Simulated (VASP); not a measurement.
# Sc2ZnSe4 (Fd-3m) in VASP: electric field gradients with r2SCAN

Aim: the electric field gradients of Sc2ZnSe4 with r2SCAN.

Program: VASP 6.6.1. These are calculated values, not measurements. Logs are shortened: lines on timing, memory, paths and dates and some standing lists are left out, and cuts for length are marked.

### 1 The cell of the first run

The structure is cubic, space group Fd-3m (No. 227). The conventional cell has a = 11.012 Å, b = 11.012 Å, c = 11.012 Å, α = 90.00°, β = 90.00°, γ = 90.00°. Within 3.6 Å of Sc (site symmetry -3m) lie 6 Se at 2.71 Å. Zn (site symmetry -43m) has 4 Se at 2.47 Å within 3.3 Å. Within 3.3 Å of Se (site symmetry 3m) lie 1 Zn at 2.47 Å and 3 Sc at 2.71 Å.

### 2 Electric field gradients, r2SCAN

Input file POSCAR:

```
Sc2ZnSe4
1.0
    0.0000000000      5.5062153934      5.5062153934
    5.5062153934      0.0000000000      5.5062153934
    5.5062153934      5.5062153934      0.0000000000
Sc Zn Se
4 2 8
Direct
    0.6250000000      0.1250000000      0.1250000000
    0.1250000000      0.6250000000      0.1250000000
    0.1250000000      0.1250000000      0.6250000000
    0.1250000000      0.1250000000      0.1250000000
    0.7500000000      0.7500000000      0.7500000000
    0.5000000000      0.5000000000      0.5000000000
    0.3619396600      0.8793534467      0.8793534467
    0.8793534467      0.3619396600      0.8793534467
    0.8793534467      0.8793534467      0.3619396600
    0.8793534467      0.8793534467      0.8793534467
    0.8880603400      0.3706465533      0.3706465533
    0.3706465533      0.8880603400      0.3706465533
    0.3706465533      0.3706465533      0.8880603400
    0.3706465533      0.3706465533      0.3706465533
```

Input file INCAR.step1:

```
SYSTEM = Sc2ZnSe4
ALGO = Normal
EDIFF = 1E-4
ENCUT = 520
GGA = PE
ISMEAR = -1
LASPH = .True.
LCHARG = .False.
LREAL = .False.
LWAVE = .True.
NBANDS = 71
NELM = 100
PREC = Accurate
SIGMA = 0.02
```

Input file INCAR.step2:

```
SYSTEM = Sc2ZnSe4
ALGO = Normal
EDIFF = 1E-8
ENCUT = 520
ISIF = 2
ISMEAR = -1
ISTART = 1
LASPH = .True.
LCHARG = .False.
LEFG = .True.
LMIXTAU = .True.
LREAL = .False.
LWAVE = .False.
METAGGA = R2SCAN
NBANDS = 71
NELM = 100
PREC = Accurate
SIGMA = 0.02
```

Input file KPOINTS:

```
k-points
0
Gamma
  5 5 5
  0 0 0
```

Potentials or basis: VASP PAW PBE potentials, release 64 (Sc_sv, Zn, Se).

Started as:

```
cat potpaw_PBE.64/Sc_sv/POTCAR potpaw_PBE.64/Zn/POTCAR potpaw_PBE.64/Se/POTCAR > POTCAR
cp INCAR.step1 INCAR
mpirun -np 1 vasp_std > vasp.out
cp INCAR.step2 INCAR
mpirun -np 1 vasp_std > vasp.out
```

OUTCAR:

```text
SYSTEM = Sc2ZnSe4
   EDIFF = 1E-8
   ENCUT = 520
   ISIF = 2
   ISMEAR = -1
   ISTART = 1
   LASPH = .True.
   LREAL = .False.
   METAGGA = R2SCAN
   NELM = 100
   PREC = Accurate

 ion  position               nearest neighbor table
   1  0.625  0.125  0.125-  10 2.71  14 2.71   8 2.71  12 2.71  13 2.71   9 2.71
   2  0.125  0.625  0.125-  10 2.71  14 2.71   7 2.71  11 2.71  13 2.71   9 2.71
   3  0.125  0.125  0.625-  10 2.71  14 2.71   7 2.71  11 2.71  12 2.71   8 2.71
   4  0.125  0.125  0.125-   7 2.71   8 2.71   9 2.71  11 2.71  12 2.71  13 2.71
   5  0.750  0.750  0.750-   7 2.47   8 2.47   9 2.47  10 2.47
   6  0.500  0.500  0.500-  11 2.47  12 2.47  13 2.47  14 2.47
   7  0.362  0.879  0.879-   5 2.47   4 2.71   2 2.71   3 2.71
   8  0.879  0.362  0.879-   5 2.47   4 2.71   1 2.71   3 2.71
   9  0.879  0.879  0.362-   5 2.47   4 2.71   1 2.71   2 2.71
  10  0.879  0.879  0.879-   5 2.47   2 2.71   3 2.71   1 2.71
  11  0.888  0.371  0.371-   6 2.47   4 2.71   2 2.71   3 2.71
  12  0.371  0.888  0.371-   6 2.47   4 2.71   1 2.71   3 2.71
  13  0.371  0.371  0.888-   6 2.47   4 2.71   1 2.71   2 2.71
  14  0.371  0.371  0.371-   6 2.47   2 2.71   3 2.71   1 2.71

  LATTYP: Found a face centered cubic cell.
 ALAT       =    11.0124307868

  Lattice vectors:

 A1 = (   0.0000000000,   5.5062153934,   5.5062153934)
 A2 = (   5.5062153934,   0.0000000000,   5.5062153934)
 A3 = (   5.5062153934,   5.5062153934,   0.0000000000)

Analysis of symmetry for initial positions (statically):
=====================================================================
 Subroutine PRICEL returns:
 Original cell was already a primitive cell.

 Routine SETGRP: Setting up the symmetry group for a
 face centered cubic supercell.

 Subroutine GETGRP returns: Found 48 space group operations
 (whereof 24 operations were pure point group operations)
 out of a pool of 48 trial point group operations.

The static configuration has the point symmetry T_d .
 The point group associated with its full space group is O_h .

Analysis of symmetry for dynamics (positions and initial velocities):
=====================================================================
 Subroutine PRICEL returns:
 Original cell was already a primitive cell.

 Routine SETGRP: Setting up the symmetry group for a
 face centered cubic supercell.

 Subroutine GETGRP returns: Found 48 space group operations
 (whereof 24 operations were pure point group operations)
 out of a pool of 48 trial point group operations.

The dynamic configuration has the point symmetry T_d .
 The point group associated with its full space group is O_h .

 Subroutine INISYM returns: Found 48 space group operations
 (whereof 24 operations are pure point group operations),
 and found     1 'primitive' translations

----------------------------------------------------------------------------------------

                                     Primitive cell

  volume of cell :     333.8794

  direct lattice vectors                    reciprocal lattice vectors
     0.000000000  5.506215393  5.506215393    -0.090806473  0.090806473  0.090806473
     5.506215393  0.000000000  5.506215393     0.090806473 -0.090806473  0.090806473
     5.506215393  5.506215393  0.000000000     0.090806473  0.090806473 -0.090806473

  length of vectors
     7.786964487  7.786964487  7.786964487     0.157281425  0.157281425  0.157281425

  position of ions in fractional coordinates (direct lattice)
     0.625000000  0.125000000  0.125000000
     0.125000000  0.625000000  0.125000000
     0.125000000  0.125000000  0.625000000
     0.125000000  0.125000000  0.125000000
     0.750000000  0.750000000  0.750000000
     0.500000000  0.500000000  0.500000000
     0.361939660  0.879353447  0.879353447
     0.879353447  0.361939660  0.879353447
     0.879353447  0.879353447  0.361939660
     0.879353447  0.879353447  0.879353447
     0.888060340  0.370646553  0.370646553
     0.370646553  0.888060340  0.370646553
     0.370646553  0.370646553  0.888060340
[... 110 lines left out ...]
 NGX is ok and might be reduce to    60
   NGX = 29   NGY = 29   NGZ = 29

 number of electron     115.9999994 magnetization

 Free energy of the ion-electron system (eV)
  ---------------------------------------------------
  ext. energy  EPLUGINS =         0.00000000
  ---------------------------------------------------
  free energy    TOTEN  =      -200.71381195 eV

  energy without entropy =     -200.71381193  energy(sigma->0) =     -200.71381194

 E-fermi :   2.6781     XC(G=0):  -9.9199

 val. band max:        2.4034454206   @ k =   0.0000   0.0000   0.0000
 cond. band min:       2.9307247703   @ k =   0.0000   0.0000   0.0000
 fundamental gap:      0.5272793498
 Fermi energy:         2.6781336841

 k-point     1 :       0.0000    0.0000    0.0000
  band No.  band energies     occupation
      1     -49.1751      2.00000
      2     -49.1705      2.00000
      3     -49.1705      2.00000
      4     -49.1705      2.00000
      5     -26.9206      2.00000
      6     -26.8606      2.00000
[... 719 lines left out ...]
     69       5.5952      0.00000
     70       5.6107      0.00000
 [bands above 70 left out]

------------------------ aborting loop because EDIFF is reached ----------------------------------------

  FORCE on cell =-STRESS in cart. coord.  units (eV):
  Direction    XX          YY          ZZ          XY          YZ          ZX
  --------------------------------------------------------------------------------------
  -------------------------------------------------------------------------------------
  Total       -0.0687635     -0.0687635     -0.0687635      0.0000000      0.0000000      0.0000000
  in kB       -0.3299734     -0.3299734     -0.3299734      0.0000000      0.0000000      0.0000000
  external PRESSURE =      -0.3299734 kB  Pullay stress =       0.0000000 kB

 VOLUME and BASIS-vectors are now :
 -----------------------------------------------------------------------------
  energy-cutoff  :      520.00
  volume of cell :      333.88
      direct lattice vectors                 reciprocal lattice vectors
     0.000000000  5.506215393  5.506215393    -0.090806473  0.090806473  0.090806473
     5.506215393  0.000000000  5.506215393     0.090806473 -0.090806473  0.090806473
     5.506215393  5.506215393  0.000000000     0.090806473  0.090806473 -0.090806473

 POSITION                                       TOTAL-FORCE (eV/Angst)
 -----------------------------------------------------------------------------------
      1.37655      4.12966      4.12966        -0.000000     -0.000000     -0.000000
      4.12966      1.37655      4.12966        -0.000000     -0.000000     -0.000000
      4.12966      4.12966      1.37655        -0.000000     -0.000000     -0.000000
      1.37655      1.37655      1.37655        -0.000000     -0.000000     -0.000000
      8.25932      8.25932      8.25932        -0.000000     -0.000000     -0.000000
      5.50622      5.50622      5.50622        -0.000000     -0.000000     -0.000000
      9.68382      6.83483      6.83483         0.009196     -0.009196     -0.009196
      6.83483      9.68382      6.83483        -0.009196      0.009196     -0.009196
      6.83483      6.83483      9.68382        -0.009196     -0.009196      0.009196
      9.68382      9.68382      9.68382         0.009196      0.009196      0.009196
      4.08172      6.93071      6.93071        -0.009196      0.009196      0.009196
      6.93071      4.08172      6.93071         0.009196     -0.009196      0.009196
      6.93071      6.93071      4.08172         0.009196      0.009196     -0.009196
      4.08172      4.08172      4.08172        -0.009196     -0.009196     -0.009196
 -----------------------------------------------------------------------------------
    total drift:                                0.000000      0.000000      0.000000

  FREE ENERGIE OF THE ION-ELECTRON SYSTEM (eV)
  ---------------------------------------------------
  free  energy   TOTEN  =      -200.7138119550 eV

  energy  without entropy=     -200.7138119252  energy(sigma->0) =     -200.71381194

 Electric field gradients (V/A^2)
---------------------------------------------------------------------
 ion       V_xx      V_yy      V_zz      V_xy      V_xz      V_yz
---------------------------------------------------------------------
   1       0.000    -0.000    -0.000    -3.363    -3.363     3.365
   2      -0.000     0.000    -0.000    -3.363     3.365    -3.363
   3      -0.000    -0.000     0.000     3.365    -3.363    -3.363
   4       0.000     0.000    -0.000     3.365     3.365     3.365
   5       0.000    -0.000     0.000     0.007     0.007     0.007
   6       0.000    -0.000     0.000     0.007     0.007     0.007
   7       0.000    -0.000    -0.000   -58.143   -58.143    58.143
   8      -0.000     0.000    -0.000   -58.143    58.143   -58.143
   9      -0.000    -0.000     0.000    58.143   -58.143   -58.143
  10      -0.000     0.000     0.000    58.143    58.143    58.143
  11       0.000    -0.000    -0.000   -58.143   -58.143    58.143
  12      -0.000     0.000    -0.000   -58.143    58.143   -58.143
  13      -0.000    -0.000     0.000    58.143   -58.143   -58.143
  14      -0.000     0.000     0.000    58.143    58.143    58.143
---------------------------------------------------------------------

 Electric field gradients after diagonalization (V/A^2)
 (convention: |V_zz| > |V_xx| > |V_yy|)
----------------------------------------------------------------------
 ion       V_xx      V_yy      V_zz     asymmetry (V_yy - V_xx)/ V_zz
----------------------------------------------------------------------
   1      -3.365    -3.363     6.728       0.000
   2      -3.365    -3.363     6.728       0.000
   3      -3.365    -3.363     6.728       0.000
   4      -3.365    -3.365     6.730       0.000
   5      -0.007    -0.007     0.013       0.000
   6      -0.007    -0.007     0.013       0.000
   7     -58.144   -58.143   116.287       0.000
   8     -58.144   -58.143   116.287       0.000
   9     -58.144   -58.143   116.287       0.000
  10     -58.143   -58.143   116.287       0.000
  11     -58.144   -58.143   116.287       0.000
  12     -58.144   -58.143   116.287       0.000
  13     -58.144   -58.143   116.287       0.000
  14     -58.143   -58.143   116.287       0.000
----------------------------------------------------------------------

           NMR quadrupolar parameters

 Cq : quadrupolar parameter    Cq=e*Q*V_zz/h
 eta: asymmetry parameters     (V_yy - V_xx)/ V_zz
 Q  : nuclear electric quadrupole moment in mb (millibarn)
----------------------------------------------------------------------
 ion       Cq(MHz)       eta       Q (mb)
----------------------------------------------------------------------
   1       0.016       0.000       1.000
   2       0.016       0.000       1.000
   3       0.016       0.000       1.000
   4       0.016       0.000       1.000
   5       0.000       0.000       1.000
   6       0.000       0.000       1.000
   7       0.281       0.000       1.000
   8       0.281       0.000       1.000
   9       0.281       0.000       1.000
  10       0.281       0.000       1.000
  11       0.281       0.000       1.000
  12       0.281       0.000       1.000
  13       0.281       0.000       1.000
  14       0.281       0.000       1.000
----------------------------------------------------------------------
```

It took 24 min on 1 thread of AMD EPYC 9R45 (Zen 5), shared host; peak memory 0.62 GiB.

What came out:

| Property | Result |
| --- | --- |
| Free energy | -200.7138 eV |
| Pressure | 0.0 GPa |
| Largest force | 0.016 eV/Å |
| Band gap on the k mesh | 0.53 eV |
| Largest electric field gradient by atom | Sc +6.7; Zn +0.0; Se +116.3 V/Å² |

Forces on the atoms (eV/Å):
```
Sc   0.000  0.000  0.000
Sc   0.000  0.000  0.000
Sc   0.000  0.000  0.000
Sc   0.000  0.000  0.000
Zn   0.000  0.000  0.000
Zn   0.000  0.000  0.000
Se   0.009 -0.009 -0.009
Se  -0.009  0.009 -0.009
Se  -0.009 -0.009  0.009
Se   0.009  0.009  0.009
Se  -0.009  0.009  0.009
Se   0.009 -0.009  0.009
Se   0.009  0.009 -0.009
Se  -0.009 -0.009 -0.009
```

Electric field gradients, principal values (V/Å²):
```tsv
atom	least	middle	greatest (by size)
1 Sc	-3.363	-3.365	6.728
2 Sc	-3.363	-3.365	6.728
3 Sc	-3.363	-3.365	6.728
4 Sc	-3.365	-3.365	6.730
5 Zn	-0.007	-0.007	0.013
6 Zn	-0.007	-0.007	0.013
7 Se	-58.143	-58.144	116.287
8 Se	-58.143	-58.144	116.287
9 Se	-58.143	-58.144	116.287
10 Se	-58.143	-58.143	116.287
11 Se	-58.143	-58.144	116.287
12 Se	-58.143	-58.144	116.287
13 Se	-58.143	-58.144	116.287
14 Se	-58.143	-58.143	116.287
```

Caveat: semilocal functionals underestimate gaps, and a narrow one can read as zero; without QUAD_EFG the Cq values of the log hold for a quadrupole moment of 1 mb, not for the nuclei; the PAW data sets were made with another functional, which shifts forces and pressure a little; an odd mesh through Γ misses points on the zone boundary, where band edges can lie.
